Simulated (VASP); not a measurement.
# Ba3SnS4 (P4/mmm) in VASP: notebook

The runs below take Ba3SnS4 through single point, with LDA, r2SCAN+D4.

Everything below comes from runs of VASP 6.6.1. Logs are shortened: lines on timing, memory, paths and dates and some standing lists are left out, and cuts for length are marked.

### 1 The cell of the first run

Symmetry: P4/mmm, No. 123, tetragonal system. The conventional cell has a = 6.333 Å, b = 6.333 Å, c = 6.933 Å, α = 90.00°, β = 90.00°, γ = 90.00°. Within 4.2 Å of Ba (site symmetry mmm) lie 6 S at 3.17 to 3.47 Å. Within 4.2 Å of Ba (site symmetry 4/mmm) lie 6 S at 3.17 to 3.47 Å. Sn (site symmetry 4/mmm) has 6 S at 3.17 to 3.47 Å within 4.2 Å. S (site symmetry 4/mmm) has 6 Ba at 3.17 to 3.47 Å within 4.2 Å. S (site symmetry mmm) has 4 Ba at 3.17 to 3.47 Å and 2 Sn at 3.17 Å within 4.2 Å. Within 4.2 Å of S (site symmetry 4/mmm) lie 4 Ba at 3.17 Å and 2 Sn at 3.47 Å.

### 2 Single point, LDA

The input, INCAR:

```
SYSTEM = Ba3SnS4
ALGO = Normal
EDIFF = 1E-6
ENCUT = 520
ISIF = 2
ISMEAR = 0
LASPH = .TRUE.
LCHARG = .TRUE.
LELF = .TRUE.
LREAL = .FALSE.
LVHAR = .TRUE.
LWAVE = .FALSE.
NBANDS = 44
NELM = 80
PREC = Accurate
SIGMA = 0.01
```

The input, KPOINTS:

```
k-points
0
G
  2 2 2
  0 0 0
```

The input, POSCAR:

```
Ba3SnS4
1.0
    0.0000000000      6.3325770000      0.0000000000
    0.0000000000      0.0000000000      6.3325770000
    6.9325770000      0.0000000000      0.0000000000
Ba Sn S
3 1 4
Direct
    0.0000000000      0.5000000000      0.9783630243
    0.5000000000      0.0000000000      0.9783630243
    0.0000000000      0.0000000000      0.4783630243
    0.5000000000      0.5000000000      0.4783630243
    0.0000000000      0.0000000000      0.9783630243
    0.5000000000      0.0000000000      0.4783630243
    0.0000000000      0.5000000000      0.4783630243
    0.5000000000      0.5000000000      0.9783630243
```

Potentials or basis: VASP PAW LDA potentials, release 64 (Ba_sv, Sn_d, S).

Command:

```console
$ cat potpaw_LDA.64/Ba_sv/POTCAR potpaw_LDA.64/Sn_d/POTCAR potpaw_LDA.64/S/POTCAR > POTCAR
$ mpirun -np 1 vasp_std > vasp.out
```

OUTCAR:

```text
SYSTEM = Ba3SnS4
   EDIFF = 1E-6
   ENCUT = 520
   ISIF = 2
   ISMEAR = 0
   LASPH = .TRUE.
   LREAL = .FALSE.
   NELM = 80
   PREC = Accurate

 ion  position               nearest neighbor table
   1  0.000  0.500  0.978-   5 3.17   8 3.17   5 3.17   8 3.17   7 3.47   7 3.47   2 4.48   2 4.48
                             2 4.48   2 4.48   3 4.69   3 4.69   3 4.69   3 4.69
   2  0.500  0.000  0.978-   5 3.17   8 3.17   8 3.17   5 3.17   6 3.47   6 3.47   1 4.48   1 4.48
                             1 4.48   1 4.48   3 4.69   3 4.69   3 4.69   3 4.69
   3  0.000  0.000  0.478-   6 3.17   7 3.17   7 3.17   6 3.17   5 3.47   5 3.47   2 4.69   2 4.69
                             1 4.69   1 4.69   1 4.69   2 4.69   1 4.69   2 4.69
   4  0.500  0.500  0.478-   6 3.17   7 3.17   6 3.17   7 3.17
   5  0.000  0.000  0.978-   1 3.17   2 3.17   1 3.17   2 3.17   3 3.47   3 3.47
   6  0.500  0.000  0.478-   3 3.17   4 3.17   4 3.17   3 3.17   2 3.47   2 3.47
   7  0.000  0.500  0.478-   3 3.17   4 3.17   3 3.17   4 3.17   1 3.47   1 3.47
   8  0.500  0.500  0.978-   1 3.17   2 3.17   2 3.17   1 3.17

  LATTYP: Found a simple tetragonal cell.
 ALAT       =     6.3325770000
 C/A-ratio  =     1.0947481570

  Lattice vectors:

 A1 = (   0.0000000000,   6.3325770000,   0.0000000000)
 A2 = (   0.0000000000,   0.0000000000,   6.3325770000)
 A3 = (   6.9325770000,   0.0000000000,   0.0000000000)

Analysis of symmetry for initial positions (statically):
=====================================================================
 Subroutine PRICEL returns:
 Original cell was already a primitive cell.

 Routine SETGRP: Setting up the symmetry group for a
 simple tetragonal supercell.

 Subroutine GETGRP returns: Found 16 space group operations
 (whereof  8 operations were pure point group operations)
 out of a pool of 16 trial point group operations.

The static configuration has the point symmetry C_4v.
 The point group associated with its full space group is D_4h.

Analysis of symmetry for dynamics (positions and initial velocities):
=====================================================================
 Subroutine PRICEL returns:
 Original cell was already a primitive cell.

 Routine SETGRP: Setting up the symmetry group for a
 simple tetragonal supercell.

 Subroutine GETGRP returns: Found 16 space group operations
 (whereof  8 operations were pure point group operations)
 out of a pool of 16 trial point group operations.

The dynamic configuration has the point symmetry C_4v.
 The point group associated with its full space group is D_4h.

 Subroutine INISYM returns: Found 16 space group operations
 (whereof  8 operations are pure point group operations),
 and found     1 'primitive' translations

----------------------------------------------------------------------------------------

                                     Primitive cell

  volume of cell :     278.0070

  direct lattice vectors                    reciprocal lattice vectors
     0.000000000  6.332577000  0.000000000     0.000000000  0.157913595  0.000000000
     0.000000000  0.000000000  6.332577000     0.000000000  0.000000000  0.157913595
     6.932577000  0.000000000  0.000000000     0.144246505  0.000000000  0.000000000

  length of vectors
     6.332577000  6.332577000  6.932577000     0.157913595  0.157913595  0.144246505

  position of ions in fractional coordinates (direct lattice)
     0.000000000  0.500000000  0.978363024
     0.500000000  0.000000000  0.978363024
     0.000000000  0.000000000  0.478363024
     0.500000000  0.500000000  0.478363024
     0.000000000  0.000000000  0.978363024
     0.500000000  0.000000000  0.478363024
     0.000000000  0.500000000  0.478363024
     0.500000000  0.500000000  0.978363024

  ion indices of the primitive-cell ions
   primitive index   ion index
                 1           1
                 2           2
                 3           3
                 4           4
                 5           5
                 6           6
                 7           7
                 8           8

----------------------------------------------------------------------------------------

 KPOINTS: k-points

Automatic generation of k-mesh.
 Grid dimensions read from file:
 generate k-points for:    2    2    2

 Generating k-lattice:

  Cartesian coordinates                     Fractional coordinates (reciprocal lattice)
     0.000000000  0.078956798  0.000000000     0.500000000  0.000000000  0.000000000
     0.000000000  0.000000000  0.078956798     0.000000000  0.500000000  0.000000000
     0.072123252  0.000000000  0.000000000     0.000000000  0.000000000  0.500000000

  Length of vectors
     0.078956798  0.078956798  0.072123252

  Shift w.r.t. Gamma in fractional coordinates (k-lattice)
     0.000000000  0.000000000  0.000000000

 Subroutine IBZKPT returns following result:
 ===========================================

 Found      6 irreducible k-points:

 Following reciprocal coordinates:
            Coordinates               Weight
  0.000000  0.000000  0.000000      1.000000
  0.500000  0.000000  0.000000      2.000000
  0.500000  0.500000  0.000000      1.000000
  0.000000  0.000000  0.500000      1.000000
  0.500000  0.000000  0.500000      2.000000
  0.500000  0.500000  0.500000      1.000000
   k-points           NKPTS =      6   k-points in BZ     NKDIM =      6   number of bands    NBANDS=     44
   number of dos      NEDOS =    301   number of ions     NIONS =      8
   total plane-waves  NPLWV = 124416
   dimension x,y,z NGX =    48 NGY =   48 NGZ =   54
   dimension x,y,z NGXF=    96 NGYF=   96 NGZF=  108
   ions per type =               3   1   4
   NGX,Y,Z   is equivalent  to a cutoff of  12.60, 12.60, 12.95 a.u.
   NGXF,Y,Z  is equivalent  to a cutoff of  25.20, 25.20, 25.90 a.u.
 SYSTEM =  Ba3SnS4
   PREC   = accura    normal or accurate (medium, high low for compatibility)
   ISTART =      0    job   : 0-new  1-cont  2-samecut
   ICHARG =      2    charge: 1-file 2-atom 10-const
   ISPIN  =      1    spin polarized calculation?
   LNONCOLLINEAR =      F non collinear calculations
   LSORBIT =      F    spin-orbit coupling
   LASPH  =      T    aspherical Exc in radial PAW
   ENCUT  =  520.0 eV  38.22 Ry    6.18 a.u.  11.77 11.77 12.89*2*pi/ulx,y,z
   NELM   =     80;   NELMIN=  2; NELMDL= -5     # of ELM steps
   EDIFF  = 0.1E-05   stopping-criterion for ELM
   LREAL  =      F    real-space projection
   EDIFFG = 0.1E-04   stopping-criterion for IOM
   NSW    =      0    number of steps for IOM
   IBRION =     -1    ionic relax: 0-MD 1-quasi-New 2-CG
   NFREE  =      0    steps in history (QN), initial steepest desc. (CG)
   ISIF   =      2    stress and relaxation
   ISYM   =      2    0-nonsym 1-usesym 2-fastsym
   POTIM  = 0.5000    time-step for ionic-motion
   TEBEG  =    0.0;   TEEND  =   0.0 temperature during run
   PSTRESS=    0.0 pullay stress
   NELECT =      68.0000    total number of electrons
   NUPDOWN=      -1.0000    fix difference up-down
   EMIN   =  10.00;   EMAX   =-10.00  energy-range for DOS
   EFERMI =   0.00;   METHOD = LEGACY
   ISMEAR =     0;   SIGMA  =   0.01  broadening in eV -4-tet -1-fermi 0-gaus
   EFERMI_NEDOS =   21; number of points for ismear=-14 and -15
   IALGO  =     38    algorithm
   IMIX   =      4    mixing-type and parameters
     AMIX     =   0.40;   BMIX     =  1.00
     AMIX_MAG =   1.60;   BMIX_MAG =  1.00
  volume/ion in A,a.u.               =      34.75       234.51
  Fermi-wavevector in a.u.,A,eV,Ry     =   1.023825  1.934750 14.261879  1.048219
  Thomas-Fermi vector in A             =   2.157580
   LORBIT       =      0    0 simple, 1 ext, 2 COOP (PROOUT), +10 PAW based schemes
   GGA     = CA    functional components
   LHFCALC =     F    Hartree Fock is set to
   AEXX    =    0.0000 exact exchange contribution
   IVDW    =     0    specifies the selected vdW correction
   LEPSILON=     F    determine dielectric tensor
   LRPA    =     F    only Hartree local field effects (RPA)
 non-spin polarized calculation
 Gauss-broadening in eV      SIGMA  =   0.01
  energy-cutoff  :      520.00
  volume of cell :      278.01
 maximum number of plane-waves:      7541
 NGX is ok and might be reduce to    48
   NGX = 23   NGY = 23   NGZ = 25

 number of electron      68.0000012 magnetization

 Free energy of the ion-electron system (eV)
  ---------------------------------------------------
  ext. energy  EPLUGINS =         0.00000000
  ---------------------------------------------------
  free energy    TOTEN  =       -41.14862462 eV

  energy without entropy =      -41.14862462  energy(sigma->0) =      -41.14862462

 E-fermi :   1.6654     XC(G=0):  -8.6860

 val. band max:        1.6027657598   @ k =   0.5000   0.5000   0.5000
 cond. band min:       2.3010522105   @ k =   0.5000   0.5000   0.5000
 fundamental gap:      0.6982864507
 Fermi energy:         1.6653626531

 k-point     1 :       0.0000    0.0000    0.0000
  band No.  band energies     occupation
      1     -25.0018      2.00000
      2     -24.9760      2.00000
      3     -24.9517      2.00000
      4     -20.0246      2.00000
      5     -20.0246      2.00000
      6     -20.0236      2.00000
[... 36 lines left out ...]
     43       6.0445      0.00000
     44       6.0778      0.00000

 k-point     2 :       0.5000    0.0000    0.0000
  band No.  band energies     occupation
      1     -24.9955      2.00000
      2     -24.9675      2.00000
      3     -24.9649      2.00000
      4     -20.0246      2.00000
      5     -20.0246      2.00000
      6     -20.0234      2.00000
[... 36 lines left out ...]
     43       5.8705      0.00000
     44       5.9241      0.00000

 k-point     3 :       0.5000    0.5000    0.0000
  band No.  band energies     occupation
      1     -24.9924      2.00000
      2     -24.9670      2.00000
      3     -24.9670      2.00000
      4     -20.0246      2.00000
      5     -20.0246      2.00000
      6     -20.0233      2.00000
[... 36 lines left out ...]
     43       6.0267      0.00000
     44       6.3824      0.00000

 k-point     4 :       0.0000    0.0000    0.5000
  band No.  band energies     occupation
      1     -24.9934      2.00000
      2     -24.9842      2.00000
      3     -24.9516      2.00000
      4     -20.0246      2.00000
      5     -20.0246      2.00000
      6     -20.0235      2.00000
[... 36 lines left out ...]
     43       6.0066      0.00000
     44       6.0655      0.00000

 k-point     5 :       0.5000    0.0000    0.5000
  band No.  band energies     occupation
      1     -24.9929      2.00000
      2     -24.9674      2.00000
      3     -24.9674      2.00000
      4     -20.0246      2.00000
      5     -20.0246      2.00000
      6     -20.0233      2.00000
[... 36 lines left out ...]
     43       6.5150      0.00000
     44       6.5579      0.00000

 k-point     6 :       0.5000    0.5000    0.5000
  band No.  band energies     occupation
      1     -24.9923      2.00000
      2     -24.9669      2.00000
      3     -24.9669      2.00000
      4     -20.0246      2.00000
      5     -20.0246      2.00000
      6     -20.0232      2.00000
[... 36 lines left out ...]
     43       7.1473      0.00000
     44       7.2341      0.00000

------------------------ aborting loop because EDIFF is reached ----------------------------------------

  FORCE on cell =-STRESS in cart. coord.  units (eV):
  Direction    XX          YY          ZZ          XY          YZ          ZX
  --------------------------------------------------------------------------------------
  -------------------------------------------------------------------------------------
  Total      -11.6459448     -5.2055301     -5.2055301      0.0000000      0.0000000      0.0000000
  in kB      -67.1165540    -29.9999054    -29.9999054      0.0000000      0.0000000      0.0000000
  external PRESSURE =     -42.3721216 kB  Pullay stress =       0.0000000 kB

 VOLUME and BASIS-vectors are now :
 -----------------------------------------------------------------------------
  energy-cutoff  :      520.00
  volume of cell :      278.01
      direct lattice vectors                 reciprocal lattice vectors
     0.000000000  6.332577000  0.000000000     0.000000000  0.157913595  0.000000000
     0.000000000  0.000000000  6.332577000     0.000000000  0.000000000  0.157913595
     6.932577000  0.000000000  0.000000000     0.144246505  0.000000000  0.000000000

 POSITION                                       TOTAL-FORCE (eV/Angst)
 -----------------------------------------------------------------------------------
      6.78258      0.00000      3.16629         0.000000      0.000000     -0.000000
      6.78258      3.16629      0.00000         0.000000      0.000000     -0.000000
      3.31629      0.00000      0.00000         0.000000      0.000000     -0.000000
      3.31629      3.16629      3.16629        -0.000000      0.000000      0.000000
      6.78258      0.00000      0.00000         0.000000      0.000000     -0.000000
      3.31629      3.16629      0.00000         0.000000      0.000000     -0.000000
      3.31629      0.00000      3.16629         0.000000      0.000000     -0.000000
      6.78258      3.16629      3.16629         0.000000      0.000000     -0.000000
 -----------------------------------------------------------------------------------
    total drift:                               -0.000043      0.000000      0.000000

  FREE ENERGIE OF THE ION-ELECTRON SYSTEM (eV)
  ---------------------------------------------------
  free  energy   TOTEN  =       -41.1486246227 eV

  energy  without entropy=      -41.1486246227  energy(sigma->0) =      -41.14862462
```

It took 48 s on 1 thread of Intel Xeon 6975P-C (Granite Rapids), shared host; peak memory 0.3 GiB.

Results:

```
Free energy            : -41.1486 eV
Pressure               : -4.2 GPa
Band gap on the k mesh : 0.70 eV
```

Stress tensor (GPa, compression positive):
```
-6.71  0.00  0.00
 0.00 -3.00  0.00
 0.00  0.00 -3.00
```

Caveat: the k points lie up to 0.50 Å⁻¹ apart; semilocal functionals underestimate gaps, and a narrow one can read as zero; spin-orbit coupling is left out, which moves the levels of the heavy elements. A k mesh can miss the band edges.

(Part 1 of 3 ends here.)
